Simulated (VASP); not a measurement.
# YbCu4Ni (F-43m) in VASP: single point with PBEsol

Aim: the single point of YbCu4Ni with PBEsol.

All numbers are computed with VASP 6.6.1; they aren't measurements. Logs are shortened: lines on timing, memory, paths and dates and some standing lists are left out, and cuts for length are marked.

## (1) The cell of the first run

It takes space group F-43m (No. 216, cubic). The conventional cell has a = 6.895 Å, b = 6.895 Å, c = 6.895 Å, α = 90.00°, β = 90.00°, γ = 90.00°. Within 3.8 Å of Yb (site symmetry -43m) lie 12 Cu at 2.86 Å and 4 Ni at 2.99 Å. Within 3.2 Å of Cu (site symmetry 3m) lie 6 Cu at 2.42 to 2.45 Å and 3 Ni at 2.86 Å and 3 Yb at 2.86 Å. Within 3.8 Å of Ni (site symmetry -43m) lie 12 Cu at 2.86 Å and 4 Yb at 2.99 Å.

## (2) Single point, PBEsol, collinear spin, ferromagnetic start

INCAR reads:

```
ALGO = Normal
EDIFF = 1E-6
ENCUT = 520
GGA = PS
ISIF = 2
ISMEAR = -1
ISPIN = 2
LASPH = T
LCHARG = F
LMAXMIX = 6
LORBIT = 11
LREAL = F
LWAVE = F
MAGMOM = 1 0.6 0.6 0.6 0.6 1
NBANDS = 52
NELM = 150
PREC = Accurate
SIGMA = 0.05
```

KPOINTS reads:

```
k-points
0
Gamma
  7 7 7
```

POSCAR reads:

```
YbCu4Ni
1.0
    0.0000000000      3.4472710000      3.4472710000
    3.4472710000      0.0000000000      3.4472710000
    3.4472710000      3.4472710000      0.0000000000
Yb Cu Ni
1 4 1
Direct
    0.0000000000      0.0000000000      0.0000000000
    0.1270840100      0.6243053300      0.6243053300
    0.6243053300      0.6243053300      0.6243053300
    0.6243053300      0.6243053300      0.1270840100
    0.6243053300      0.1270840100      0.6243053300
    0.2500000000      0.2500000000      0.2500000000
```

Potentials or basis: VASP PAW PBE potentials, release 64 (Yb, Cu, Ni).

Run with:

```sh
cat potpaw_PBE.64/Yb/POTCAR potpaw_PBE.64/Cu/POTCAR potpaw_PBE.64/Ni/POTCAR > POTCAR
mpirun -np 1 vasp_std > vasp.out
```

OUTCAR:

```text
EDIFF = 1E-6
   ENCUT = 520
   GGA = PS
   ISIF = 2
   ISMEAR = -1
   ISPIN = 2
   LASPH = T
   LORBIT = 11
   LREAL = F
   NELM = 150
   PREC = Accurate

 ion  position               nearest neighbor table
   1  0.000  0.000  0.000-   5 2.86   2 2.86   2 2.86   5 2.86   4 2.86   4 2.86   3 2.86   3 2.86
                             3 2.86   2 2.86   4 2.86   5 2.86   6 2.99   6 2.99   6 2.99   6 2.99
   2  0.127  0.624  0.624-   3 2.42   4 2.42   5 2.42   5 2.45   4 2.45   3 2.45   6 2.86   6 2.86
                             6 2.86   1 2.86   1 2.86   1 2.86
   3  0.624  0.624  0.624-   2 2.42   4 2.42   5 2.42   2 2.45   5 2.45   4 2.45   6 2.86   6 2.86
                             6 2.86   1 2.86   1 2.86   1 2.86
   4  0.624  0.624  0.127-   2 2.42   3 2.42   5 2.42   5 2.45   2 2.45   3 2.45   6 2.86   6 2.86
                             6 2.86   1 2.86   1 2.86   1 2.86
   5  0.624  0.127  0.624-   2 2.42   3 2.42   4 2.42   2 2.45   4 2.45   3 2.45   6 2.86   6 2.86
                             6 2.86   1 2.86   1 2.86   1 2.86
   6  0.250  0.250  0.250-   2 2.86   4 2.86   5 2.86   3 2.86   3 2.86   3 2.86   2 2.86   2 2.86
                             4 2.86   5 2.86   4 2.86   5 2.86   1 2.99   1 2.99   1 2.99   1 2.99

  LATTYP: Found a face centered cubic cell.
 ALAT       =     6.8945420000

  Lattice vectors:

 A1 = (   0.0000000000,   3.4472710000,   3.4472710000)
 A2 = (   3.4472710000,   0.0000000000,   3.4472710000)
 A3 = (   3.4472710000,   3.4472710000,   0.0000000000)

Analysis of symmetry for initial positions (statically):
=====================================================================
 Subroutine PRICEL returns:
 Original cell was already a primitive cell.

 Routine SETGRP: Setting up the symmetry group for a
 face centered cubic supercell.

 Subroutine GETGRP returns: Found 24 space group operations
 (whereof 24 operations were pure point group operations)
 out of a pool of 48 trial point group operations.

The static configuration has the point symmetry T_d .

Analysis of symmetry for dynamics (positions and initial velocities):
=====================================================================
 Subroutine PRICEL returns:
 Original cell was already a primitive cell.

 Routine SETGRP: Setting up the symmetry group for a
 face centered cubic supercell.

 Subroutine GETGRP returns: Found 24 space group operations
 (whereof 24 operations were pure point group operations)
 out of a pool of 48 trial point group operations.

The dynamic configuration has the point symmetry T_d .

Analysis of structural, dynamic, and magnetic symmetry:
=====================================================================
 Subroutine PRICEL returns:
 Original cell was already a primitive cell.

 Routine SETGRP: Setting up the symmetry group for a
 face centered cubic supercell.

 Subroutine GETGRP returns: Found 24 space group operations
 (whereof 24 operations were pure point group operations)
 out of a pool of 48 trial point group operations.

The overall configuration has the point symmetry T_d .

 Subroutine INISYM returns: Found 24 space group operations
 (whereof 24 operations are pure point group operations),
 and found     1 'primitive' translations

----------------------------------------------------------------------------------------

                                     Primitive cell

  volume of cell :      81.9325

  direct lattice vectors                    reciprocal lattice vectors
     0.000000000  3.447271000  3.447271000    -0.145042267  0.145042267  0.145042267
     3.447271000  0.000000000  3.447271000     0.145042267 -0.145042267  0.145042267
     3.447271000  3.447271000  0.000000000     0.145042267  0.145042267 -0.145042267

  length of vectors
     4.875177401  4.875177401  4.875177401     0.251220575  0.251220575  0.251220575

  position of ions in fractional coordinates (direct lattice)
     0.000000000  0.000000000  0.000000000
     0.127084010  0.624305330  0.624305330
     0.624305330  0.624305330  0.624305330
[... 60 lines left out ...]
 -0.285714  0.428571  0.142857     24.000000
   k-points           NKPTS =     20   k-points in BZ     NKDIM =     20   number of bands    NBANDS=     52
   number of dos      NEDOS =    301   number of ions     NIONS =      6
   total plane-waves  NPLWV =  46656
   dimension x,y,z NGX =    36 NGY =   36 NGZ =   36
   dimension x,y,z NGXF=    72 NGYF=   72 NGZF=   72
   ions per type =               1   4   1
   NGX,Y,Z   is equivalent  to a cutoff of  12.28, 12.28, 12.28 a.u.
   NGXF,Y,Z  is equivalent  to a cutoff of  24.55, 24.55, 24.55 a.u.
 SYSTEM =  unknown system
   PREC   = accura    normal or accurate (medium, high low for compatibility)
   ISTART =      0    job   : 0-new  1-cont  2-samecut
   ICHARG =      2    charge: 1-file 2-atom 10-const
   ISPIN  =      2    spin polarized calculation?
   LNONCOLLINEAR =      F non collinear calculations
   LSORBIT =      F    spin-orbit coupling
   LASPH  =      T    aspherical Exc in radial PAW
   ENCUT  =  520.0 eV  38.22 Ry    6.18 a.u.   9.06  9.06  9.06*2*pi/ulx,y,z
   NELM   =    150;   NELMIN=  2; NELMDL= -5     # of ELM steps
   EDIFF  = 0.1E-05   stopping-criterion for ELM
   LREAL  =      F    real-space projection
   EDIFFG = 0.1E-04   stopping-criterion for IOM
   NSW    =      0    number of steps for IOM
   IBRION =     -1    ionic relax: 0-MD 1-quasi-New 2-CG
   NFREE  =      0    steps in history (QN), initial steepest desc. (CG)
   ISIF   =      2    stress and relaxation
   ISYM   =      2    0-nonsym 1-usesym 2-fastsym
   POTIM  = 0.5000    time-step for ionic-motion
   TEBEG  =    0.0;   TEEND  =   0.0 temperature during run
   PSTRESS=    0.0 pullay stress
   NELECT =      78.0000    total number of electrons
   NUPDOWN=      -1.0000    fix difference up-down
   EMIN   =  10.00;   EMAX   =-10.00  energy-range for DOS
   EFERMI =   0.00;   METHOD = LEGACY
   ISMEAR =    -1;   SIGMA  =   0.05  broadening in eV -4-tet -1-fermi 0-gaus
   EFERMI_NEDOS =   21; number of points for ismear=-14 and -15
   IALGO  =     38    algorithm
   IMIX   =      4    mixing-type and parameters
     AMIX     =   0.40;   BMIX     =  1.00
     AMIX_MAG =   1.60;   BMIX_MAG =  1.00
  volume/ion in A,a.u.               =      13.66        92.15
  Fermi-wavevector in a.u.,A,eV,Ry     =   1.610476  3.043358 35.288521  2.593633
  Thomas-Fermi vector in A             =   2.706020
   LORBIT       =     11    0 simple, 1 ext, 2 COOP (PROOUT), +10 PAW based schemes
   GGA     = PS    functional components
   LHFCALC =     F    Hartree Fock is set to
   AEXX    =    0.0000 exact exchange contribution
   IVDW    =     0    specifies the selected vdW correction
   LEPSILON=     F    determine dielectric tensor
   LRPA    =     F    only Hartree local field effects (RPA)
 spin polarized calculation
  energy-cutoff  :      520.00
  volume of cell :       81.93
 maximum number of plane-waves:      2229
   NGX = 19   NGY = 19   NGZ = 19

 number of electron      77.9999970 magnetization      -0.0273847

 number of electron      77.9999970 magnetization       0.0109402

 Free energy of the ion-electron system (eV)
  ---------------------------------------------------
  ext. energy  EPLUGINS =         0.00000000
  ---------------------------------------------------
  free energy    TOTEN  =       -27.79321808 eV

  energy without entropy =      -27.74952929  energy(sigma->0) =      -27.77137368

 E-fermi :   6.1801     XC(G=0): -12.6093

 val. band max:        6.1773406371   @ k =   0.2857   0.1429   0.0000
 cond. band min:       6.1801752703   @ k =   0.2857   0.1429   0.0000
 fundamental gap:      0.0028346332
 Fermi energy:         6.1801249761

 spin component 1

 k-point     1 :       0.0000    0.0000    0.0000
  band No.  band energies     occupation
      1     -44.9307      1.00000
      2     -17.2440      1.00000
      3     -17.2440      1.00000
      4     -17.2440      1.00000
      5      -2.3964      1.00000
      6       1.0064      1.00000
[... 1069 lines left out ...]
     50      15.4292      0.00000
     51      16.1937      0.00000
 Fermi energy:         6.1801249761

 spin component 2

 k-point     1 :       0.0000    0.0000    0.0000
  band No.  band energies     occupation
      1     -44.9264      1.00000
      2     -17.2411      1.00000
      3     -17.2411      1.00000
      4     -17.2411      1.00000
      5      -2.3966      1.00000
      6       1.0063      1.00000
[... 1069 lines left out ...]
     50      15.4296      0.00000
     51      16.1938      0.00000
 [bands above 51 left out]

------------------------ aborting loop because EDIFF is reached ----------------------------------------

  FORCE on cell =-STRESS in cart. coord.  units (eV):
  Direction    XX          YY          ZZ          XY          YZ          ZX
  --------------------------------------------------------------------------------------
  -------------------------------------------------------------------------------------
  Total       -0.7952376     -0.7952376     -0.7952376     -0.0000000      0.0000000     -0.0000000
  in kB      -15.5507458    -15.5507458    -15.5507458     -0.0000000      0.0000000     -0.0000000
  external PRESSURE =     -15.5507458 kB  Pullay stress =       0.0000000 kB

 VOLUME and BASIS-vectors are now :
 -----------------------------------------------------------------------------
  energy-cutoff  :      520.00
  volume of cell :       81.93
      direct lattice vectors                 reciprocal lattice vectors
     0.000000000  3.447271000  3.447271000    -0.145042267  0.145042267  0.145042267
     3.447271000  0.000000000  3.447271000     0.145042267 -0.145042267  0.145042267
     3.447271000  3.447271000  0.000000000     0.145042267  0.145042267 -0.145042267

 POSITION                                       TOTAL-FORCE (eV/Angst)
 -----------------------------------------------------------------------------------
      0.00000      0.00000      0.00000         0.000000      0.000000      0.000000
      4.30430      2.59024      2.59024        -0.061164      0.061164      0.061164
      4.30430      4.30430      4.30430        -0.061164     -0.061164     -0.061164
      2.59024      2.59024      4.30430         0.061164      0.061164     -0.061164
      2.59024      4.30430      2.59024         0.061164     -0.061164      0.061164
      1.72364      1.72364      1.72364         0.000000      0.000000      0.000000
 -----------------------------------------------------------------------------------
    total drift:                               -0.000001     -0.000001     -0.000003

  FREE ENERGIE OF THE ION-ELECTRON SYSTEM (eV)
  ---------------------------------------------------
  free  energy   TOTEN  =       -27.7932180792 eV

  energy  without entropy=      -27.7495292885  energy(sigma->0) =      -27.77137368

 total charge

# of ion       s       p       d       f       tot
--------------------------------------------------
    1        2.187   6.095   0.526  13.468  22.276
    2        0.508   0.410   9.151   0.000  10.069
    3        0.508   0.410   9.151   0.000  10.069
    4        0.508   0.410   9.151   0.000  10.069
    5        0.508   0.410   9.151   0.000  10.069
    6        0.419   0.265   8.386   0.000   9.070
--------------------------------------------------
tot          4.639   8.000  45.514  13.468  71.622

 magnetization (x)

# of ion       s       p       d       f       tot
--------------------------------------------------
    1        0.000  -0.000  -0.000   0.009   0.009
    2        0.000  -0.000  -0.000   0.000  -0.000
    3        0.000  -0.000  -0.000   0.000  -0.000
    4        0.000  -0.000  -0.000   0.000  -0.000
    5        0.000  -0.000  -0.000   0.000  -0.000
    6        0.000  -0.000   0.002   0.000   0.002
--------------------------------------------------
tot          0.000  -0.000   0.001   0.009   0.010
```

Run time: 15 min. Hardware: 1 thread of Intel Xeon 6975P-C, shared host; peak memory 0.35 GiB.

Results:

* Free energy: -27.7932 eV
* Pressure: -1.6 GPa
* Largest force: 0.106 eV/Å
* Band gap on the k mesh: zero (filled and empty bands overlap)
* Net moment: 0.01 μB per cell
* Valence electrons inside the program's atomic spheres: Yb 22.28; Cu 10.07; Ni 9.07

Forces on the atoms (eV/Å):
```
Yb   0.000  0.000  0.000
Cu  -0.061  0.061  0.061
Cu  -0.061 -0.061 -0.061
Cu   0.061  0.061 -0.061
Cu   0.061 -0.061  0.061
Ni   0.000  0.000  0.000
```

Levels at points of the mesh, in eV from the Fermi level:
Spin up:
```
           k point  band 35  band 36  band 37  band 38  band 39  band 40  band 41  band 42  band 43  band 44
(0.00, 0.00, 0.00)    -0.32    -0.32    -0.32     0.16     0.16     0.16     0.17     2.29     2.29     4.48
```
Spin down:
| k point | band 37 | band 38 | band 39 | band 40 | band 41 | band 42 |
| --- | --- | --- | --- | --- | --- | --- |
| (0.00, 0.00, 0.00) | -0.31 | 0.16 | 0.16 | 0.16 | 0.17 | 2.29 |

Caveat: the PAW data sets were made with another functional, which shifts forces and pressure a little; spin-orbit coupling is left out, which moves the levels of the heavy elements; without U or exact exchange the f levels are misplaced, which can shift volumes. The state reached can hang on the start; a lower one may exist.
